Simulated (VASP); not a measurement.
# CsGdO3 (Pm-3m) in VASP: notebook

Runs on CsGdO3. Level: LDA+U. Tasks: single point.

All numbers are computed with VASP 6.6.1; they aren't measurements. Logs are shortened: lines on timing, memory, paths and dates and some standing lists are left out, and cuts for length are marked.

## 1. The cell of the first run

The structure is cubic, space group Pm-3m (No. 221). The conventional cell has a = 4.545 Å, b = 4.545 Å, c = 4.545 Å, α = 90.00°, β = 90.00°, γ = 90.00°. Within 4.2 Å of Cs (site symmetry m-3m) lie 12 O at 3.21 Å and 8 Gd at 3.94 Å. Within 3.0 Å of Gd (site symmetry m-3m) lie 6 O at 2.27 Å. O (site symmetry 4/mmm) has 2 Gd at 2.27 Å within 3.0 Å.

## 2. Single point, LDA+U, collinear spin, ferromagnetic start

The input, INCAR:

```
SYSTEM = CsGdO3
ALGO = Normal
EDIFF = 1E-6
ENCUT = 520
GGA = CA
ISIF = 2
ISMEAR = 0
ISPIN = 2
LASPH = .True.
LCHARG = .False.
LDAU = .True.
LDAUJ = 0 0 0
LDAUL = -1 3 -1
LDAUPRINT = 1
LDAUTYPE = 2
LDAUU = 0 1 0
LMAXMIX = 6
LORBIT = 11
LREAL = .False.
LWAVE = .False.
MAGMOM = 0 9.1 0 0 0
NBANDS = 34
NELM = 150
PREC = Accurate
SIGMA = 0.1
```

The input, KPOINTS:

```
k-points
0
Gamma
  6 6 6
  0 0 0
```

The input, POSCAR:

```
CsGdO3
1.0
    4.5454550000      0.0000000000      0.0000000000
    0.0000000000      4.5454550000      0.0000000000
    0.0000000000      0.0000000000      4.5454550000
Cs Gd O
1 1 3
Direct
    0.0000000000      0.0000000000      0.0000000000
    0.5000000000      0.5000000000      0.5000000000
    0.5000000000      0.5000000000      0.0000000000
    0.5000000000      0.0000000000      0.5000000000
    0.0000000000      0.5000000000      0.5000000000
```

Potentials or basis: VASP PAW PBE potentials, release 64 (Cs_sv, Gd, O).

Command:

```console
$ cat potpaw_PBE.64/Cs_sv/POTCAR potpaw_PBE.64/Gd/POTCAR potpaw_PBE.64/O/POTCAR > POTCAR
$ mpirun -np 1 vasp_std > vasp.out
```

OUTCAR:

```text
SYSTEM = CsGdO3
   EDIFF = 1E-6
   ENCUT = 520
   GGA = CA
   ISIF = 2
   ISMEAR = 0
   ISPIN = 2
   LASPH = .True.
   LORBIT = 11
   LREAL = .False.
   NELM = 150
   PREC = Accurate

 ion  position               nearest neighbor table
   1  0.000  0.000  0.000-
   2  0.500  0.500  0.500-   3 2.27   4 2.27   5 2.27   3 2.27   4 2.27   5 2.27
   3  0.500  0.500  0.000-   2 2.27   2 2.27
   4  0.500  0.000  0.500-   2 2.27   2 2.27
   5  0.000  0.500  0.500-   2 2.27   2 2.27

  LATTYP: Found a simple cubic cell.
 ALAT       =     4.5454550000

  Lattice vectors:

 A1 = (   4.5454550000,   0.0000000000,   0.0000000000)
 A2 = (   0.0000000000,   4.5454550000,   0.0000000000)
 A3 = (   0.0000000000,   0.0000000000,   4.5454550000)

Analysis of symmetry for initial positions (statically):
=====================================================================
 Subroutine PRICEL returns:
 Original cell was already a primitive cell.

 Routine SETGRP: Setting up the symmetry group for a
 simple cubic supercell.

 Subroutine GETGRP returns: Found 48 space group operations
 (whereof 48 operations were pure point group operations)
 out of a pool of 48 trial point group operations.

The static configuration has the point symmetry O_h .

Analysis of symmetry for dynamics (positions and initial velocities):
=====================================================================
 Subroutine PRICEL returns:
 Original cell was already a primitive cell.

 Routine SETGRP: Setting up the symmetry group for a
 simple cubic supercell.

 Subroutine GETGRP returns: Found 48 space group operations
 (whereof 48 operations were pure point group operations)
 out of a pool of 48 trial point group operations.

The dynamic configuration has the point symmetry O_h .

Analysis of structural, dynamic, and magnetic symmetry:
=====================================================================
 Subroutine PRICEL returns:
 Original cell was already a primitive cell.

 Routine SETGRP: Setting up the symmetry group for a
 simple cubic supercell.

 Subroutine GETGRP returns: Found 48 space group operations
 (whereof 48 operations were pure point group operations)
 out of a pool of 48 trial point group operations.

The overall configuration has the point symmetry O_h .

 Subroutine INISYM returns: Found 48 space group operations
 (whereof 48 operations are pure point group operations),
 and found     1 'primitive' translations

----------------------------------------------------------------------------------------

                                     Primitive cell

  volume of cell :      93.9144

  direct lattice vectors                    reciprocal lattice vectors
     4.545455000  0.000000000  0.000000000     0.219999978  0.000000000  0.000000000
     0.000000000  4.545455000  0.000000000     0.000000000  0.219999978  0.000000000
     0.000000000  0.000000000  4.545455000     0.000000000  0.000000000  0.219999978

  length of vectors
     4.545455000  4.545455000  4.545455000     0.219999978  0.219999978  0.219999978

  position of ions in fractional coordinates (direct lattice)
     0.000000000  0.000000000  0.000000000
     0.500000000  0.500000000  0.500000000
     0.500000000  0.500000000  0.000000000
     0.500000000  0.000000000  0.500000000
     0.000000000  0.500000000  0.500000000

  ion indices of the primitive-cell ions
   primitive index   ion index
                 1           1
                 2           2
                 3           3
                 4           4
[... 88 lines left out ...]
     AMIX_MAG =   1.60;   BMIX_MAG =  1.00
  volume/ion in A,a.u.               =      18.78       126.75
  Fermi-wavevector in a.u.,A,eV,Ry     =   1.281057  2.420846 22.328602  1.641106
  Thomas-Fermi vector in A             =   2.413449
   LORBIT       =     11    0 simple, 1 ext, 2 COOP (PROOUT), +10 PAW based schemes
 LDA+U is selected, type is set to LDAUTYPE =  2
   angular momentum for each species LDAUL =    -1    3   -1
   U (eV)           for each species LDAUU =   0.0  1.0  0.0
   J (eV)           for each species LDAUJ =   0.0  0.0  0.0
   GGA     = CA    functional components
   LHFCALC =     F    Hartree Fock is set to
   AEXX    =    0.0000 exact exchange contribution
   IVDW    =     0    specifies the selected vdW correction
   LEPSILON=     F    determine dielectric tensor
   LRPA    =     F    only Hartree local field effects (RPA)
 spin polarized calculation
 Gauss-broadening in eV      SIGMA  =   0.10
  energy-cutoff  :      520.00
  volume of cell :       93.91
 maximum number of plane-waves:      2560
 NGX is ok and might be reduce to    36
   NGX = 17   NGY = 17   NGZ = 17

atom =   2  type =  2  l = 3

 onsite density matrix

spin component  1

  0.9711 -0.0000 -0.0125  0.0000  0.0000  0.0000  0.0000
 -0.0000  0.9886  0.0000 -0.0000  0.0000 -0.0000  0.0000
 -0.0125  0.0000  0.9776  0.0000  0.0000  0.0000 -0.0000
  0.0000 -0.0000  0.0000  0.9614  0.0000 -0.0000 -0.0000
  0.0000  0.0000  0.0000  0.0000  0.9776 -0.0000  0.0125
  0.0000 -0.0000  0.0000 -0.0000 -0.0000  0.9873 -0.0000
  0.0000  0.0000 -0.0000 -0.0000  0.0125 -0.0000  0.9711

spin component  2

  0.0277  0.0000  0.0128  0.0000  0.0000  0.0000  0.0000
  0.0000  0.0002 -0.0000 -0.0000  0.0000  0.0000 -0.0000
  0.0128 -0.0000  0.0211 -0.0000  0.0000 -0.0000 -0.0000
  0.0000 -0.0000 -0.0000  0.0376 -0.0000  0.0000 -0.0000
  0.0000  0.0000  0.0000 -0.0000  0.0211  0.0000 -0.0128
  0.0000  0.0000 -0.0000  0.0000  0.0000  0.0113  0.0000
  0.0000 -0.0000 -0.0000 -0.0000 -0.0128  0.0000  0.0277

 occupancies and eigenvectors

  o =  0.0002  v =  0.0000  0.0000  0.0000  0.0000  0.0000  0.0000  0.0000  0.0000 -1.0000 -0.0000 -0.0000 -0.0000 -0.0000  0.0000      0.0000  0.0000  0.0000  0.0000  0.0000  0.0000  0.0000  0.0000  0.0000  0.0000  0.0000  0.0000  0.0000  0.0000
  o =  0.0113  v =  0.0000  0.0000  0.0000  0.0000  0.0000  0.0000  0.0000  0.0000  0.0000 -0.0000  0.0000 -0.0000 -1.0000 -0.0000      0.0000  0.0000  0.0000  0.0000  0.0000  0.0000  0.0000  0.0000  0.0000  0.0000  0.0000  0.0000  0.0000  0.0000
  o =  0.0113  v =  0.0000  0.0000  0.0000  0.0000  0.0000  0.0000  0.0000  0.6124  0.0000 -0.7906 -0.0000 -0.0000  0.0000 -0.0000      0.0000  0.0000  0.0000  0.0000  0.0000  0.0000  0.0000  0.0000  0.0000  0.0000  0.0000  0.0000  0.0000  0.0000
  o =  0.0113  v =  0.0000  0.0000  0.0000  0.0000  0.0000  0.0000  0.0000  0.0000 -0.0000 -0.0000  0.0000  0.7906 -0.0000  0.6124      0.0000  0.0000  0.0000  0.0000  0.0000  0.0000  0.0000  0.0000  0.0000  0.0000  0.0000  0.0000  0.0000  0.0000
  o =  0.0376  v =  0.0000  0.0000  0.0000  0.0000  0.0000  0.0000  0.0000  0.7906 -0.0000  0.6124  0.0000  0.0000 -0.0000 -0.0000      0.0000  0.0000  0.0000  0.0000  0.0000  0.0000  0.0000  0.0000  0.0000  0.0000  0.0000  0.0000  0.0000  0.0000
  o =  0.0376  v =  0.0000  0.0000  0.0000  0.0000  0.0000  0.0000  0.0000  0.0000 -0.0000  0.0000 -0.0000 -0.6124  0.0000  0.7906      0.0000  0.0000  0.0000  0.0000  0.0000  0.0000  0.0000  0.0000  0.0000  0.0000  0.0000  0.0000  0.0000  0.0000
  o =  0.0376  v =  0.0000  0.0000  0.0000  0.0000  0.0000  0.0000  0.0000 -0.0000 -0.0000 -0.0000  1.0000 -0.0000  0.0000  0.0000      0.0000  0.0000  0.0000  0.0000  0.0000  0.0000  0.0000  0.0000  0.0000  0.0000  0.0000  0.0000  0.0000  0.0000
  o =  0.9614  v =  0.0000  0.0000  0.0000  0.0000 -0.6124  0.0000  0.7906  0.0000  0.0000  0.0000  0.0000  0.0000  0.0000  0.0000      0.0000  0.0000  0.0000  0.0000  0.0000  0.0000  0.0000  0.0000  0.0000  0.0000  0.0000  0.0000  0.0000  0.0000
  o =  0.9614  v = -0.7906  0.0000 -0.6124  0.0000  0.0000  0.0000  0.0000  0.0000  0.0000  0.0000  0.0000  0.0000  0.0000  0.0000      0.0000  0.0000  0.0000  0.0000  0.0000  0.0000  0.0000  0.0000  0.0000  0.0000  0.0000  0.0000  0.0000  0.0000
  o =  0.9614  v =  0.0000  0.0000 -0.0000 -1.0000 -0.0000 -0.0000  0.0000  0.0000  0.0000  0.0000  0.0000  0.0000  0.0000  0.0000      0.0000  0.0000  0.0000  0.0000  0.0000  0.0000  0.0000  0.0000  0.0000  0.0000  0.0000  0.0000  0.0000  0.0000
  o =  0.9873  v =  0.0000 -0.0000  0.0000 -0.0000  0.0000  1.0000  0.0000  0.0000  0.0000  0.0000  0.0000  0.0000  0.0000  0.0000      0.0000  0.0000  0.0000  0.0000  0.0000  0.0000  0.0000  0.0000  0.0000  0.0000  0.0000  0.0000  0.0000  0.0000
  o =  0.9873  v =  0.0000  0.0000  0.0000  0.0000  0.7906 -0.0000  0.6124  0.0000  0.0000  0.0000  0.0000  0.0000  0.0000  0.0000      0.0000  0.0000  0.0000  0.0000  0.0000  0.0000  0.0000  0.0000  0.0000  0.0000  0.0000  0.0000  0.0000  0.0000
  o =  0.9873  v =  0.6124  0.0000 -0.7906  0.0000  0.0000  0.0000  0.0000  0.0000  0.0000  0.0000  0.0000  0.0000  0.0000  0.0000      0.0000  0.0000  0.0000  0.0000  0.0000  0.0000  0.0000  0.0000  0.0000  0.0000  0.0000  0.0000  0.0000  0.0000
  o =  0.9886  v =  0.0000  1.0000 -0.0000  0.0000 -0.0000  0.0000 -0.0000  0.0000  0.0000  0.0000  0.0000  0.0000  0.0000  0.0000      0.0000  0.0000  0.0000  0.0000  0.0000  0.0000  0.0000  0.0000  0.0000  0.0000  0.0000  0.0000  0.0000  0.0000

 number of electron      45.0000011 magnetization       4.9999995

 Free energy of the ion-electron system (eV)
  ---------------------------------------------------
  ext. energy  EPLUGINS =         0.00000000
  ---------------------------------------------------
  free energy    TOTEN  =       -39.21802142 eV

  energy without entropy =      -39.18247700  energy(sigma->0) =      -39.20024921

 E-fermi :  -0.0421     XC(G=0): -10.3005

 val. band max:       -0.0514290292   @ k =   0.5000   0.1667   0.0000
 cond. band min:      -0.0226390578   @ k =   0.3333   0.3333   0.1667
 fundamental gap:      0.0287899714
 Fermi energy:        -0.0421482401

 spin component 1

 k-point     1 :       0.0000    0.0000    0.0000
  band No.  band energies     occupation
      1     -41.8777      1.00000
      2     -19.5602      1.00000
      3     -19.5602      1.00000
      4     -19.5602      1.00000
      5     -18.8319      1.00000
      6     -15.1020      1.00000
[... 729 lines left out ...]
     33       8.1052      0.00000
     34      10.8396      0.00000
 Fermi energy:        -0.0421482401

 spin component 2

 k-point     1 :       0.0000    0.0000    0.0000
  band No.  band energies     occupation
      1     -39.1105      1.00000
      2     -18.8596      1.00000
      3     -17.6458      1.00000
      4     -17.6458      1.00000
      5     -17.6458      1.00000
      6     -15.8761      1.00000
[... 729 lines left out ...]
     33       8.6075      0.00000
     34      10.9315      0.00000

------------------------ aborting loop because EDIFF is reached ----------------------------------------

  FORCE on cell =-STRESS in cart. coord.  units (eV):
  Direction    XX          YY          ZZ          XY          YZ          ZX
  --------------------------------------------------------------------------------------
  -------------------------------------------------------------------------------------
  Total       -3.2889428     -3.2889428     -3.2889428      0.0000000     -0.0000000      0.0000000
  in kB      -56.1092956    -56.1092956    -56.1092956      0.0000000     -0.0000000      0.0000000
  external PRESSURE =     -56.1092956 kB  Pullay stress =       0.0000000 kB

 VOLUME and BASIS-vectors are now :
 -----------------------------------------------------------------------------
  energy-cutoff  :      520.00
  volume of cell :       93.91
      direct lattice vectors                 reciprocal lattice vectors
     4.545455000  0.000000000  0.000000000     0.219999978  0.000000000  0.000000000
     0.000000000  4.545455000  0.000000000     0.000000000  0.219999978  0.000000000
     0.000000000  0.000000000  4.545455000     0.000000000  0.000000000  0.219999978

 POSITION                                       TOTAL-FORCE (eV/Angst)
 -----------------------------------------------------------------------------------
      0.00000      0.00000      0.00000         0.000000      0.000000      0.000000
      2.27273      2.27273      2.27273         0.000000      0.000000      0.000000
      2.27273      2.27273      0.00000         0.000000      0.000000      0.000000
      2.27273      0.00000      2.27273         0.000000      0.000000      0.000000
      0.00000      2.27273      2.27273         0.000000      0.000000      0.000000
 -----------------------------------------------------------------------------------
    total drift:                                0.000000      0.000000      0.000000

  FREE ENERGIE OF THE ION-ELECTRON SYSTEM (eV)
  ---------------------------------------------------
  free  energy   TOTEN  =       -39.2180214206 eV

  energy  without entropy=      -39.1824769972  energy(sigma->0) =      -39.20024921

 total charge

# of ion       s       p       d       f       tot
--------------------------------------------------
    1        1.886   4.658   0.048   0.000   6.593
    2        2.033   5.629   0.520   6.971  15.154
    3        1.569   3.276   0.000   0.000   4.845
    4        1.569   3.276   0.000   0.000   4.845
    5        1.569   3.276   0.000   0.000   4.845
--------------------------------------------------
tot          8.627  20.116   0.568   6.971  36.283

 magnetization (x)

# of ion       s       p       d       f       tot
--------------------------------------------------
    1        0.001  -0.017   0.004   0.000  -0.013
    2        0.001  -0.076   0.069   6.684   6.677
    3       -0.007  -0.501   0.000   0.000  -0.508
    4       -0.007  -0.501   0.000   0.000  -0.508
    5       -0.007  -0.501   0.000   0.000  -0.508
--------------------------------------------------
tot         -0.020  -1.597   0.072   6.684   5.140
```

It took 22 min on 1 thread of Oxide Virtual Turin-like, shared host; peak memory 0.24 GiB.

What came out:

```yaml
Free_energy: -39.2180 eV
Pressure: -5.6 GPa
Band_gap_on_the_k_mesh: zero (filled and empty bands overlap)
Net_moment: 5.00 μB per cell
Site_moments: Cs -0.01; Gd +6.68; O -0.51 μB
Valence_electrons_inside_the_program's_atomic_spheres: Cs 6.59; Gd 15.15; O 4.84
```

Eigenvalues of the final occupation matrices:
| site | spin | trace | eigenvalues |
| --- | --- | --- | --- |
| site 2 f | 1 | 6.83 | 0.96 0.96 0.96 0.99 0.99 0.99 0.99 |
| site 2 f | 2 | 0.15 | 0.00 0.01 0.01 0.01 0.04 0.04 0.04 |

Caveat: the cell stands under tension; the PAW data sets were made with another functional, which shifts forces and pressure a little; spin-orbit coupling is left out, which moves the levels of the heavy elements; a cell with one magnetic atom can't hold antiferromagnetic order, which such compounds often take.

[end of part 1 of 2]
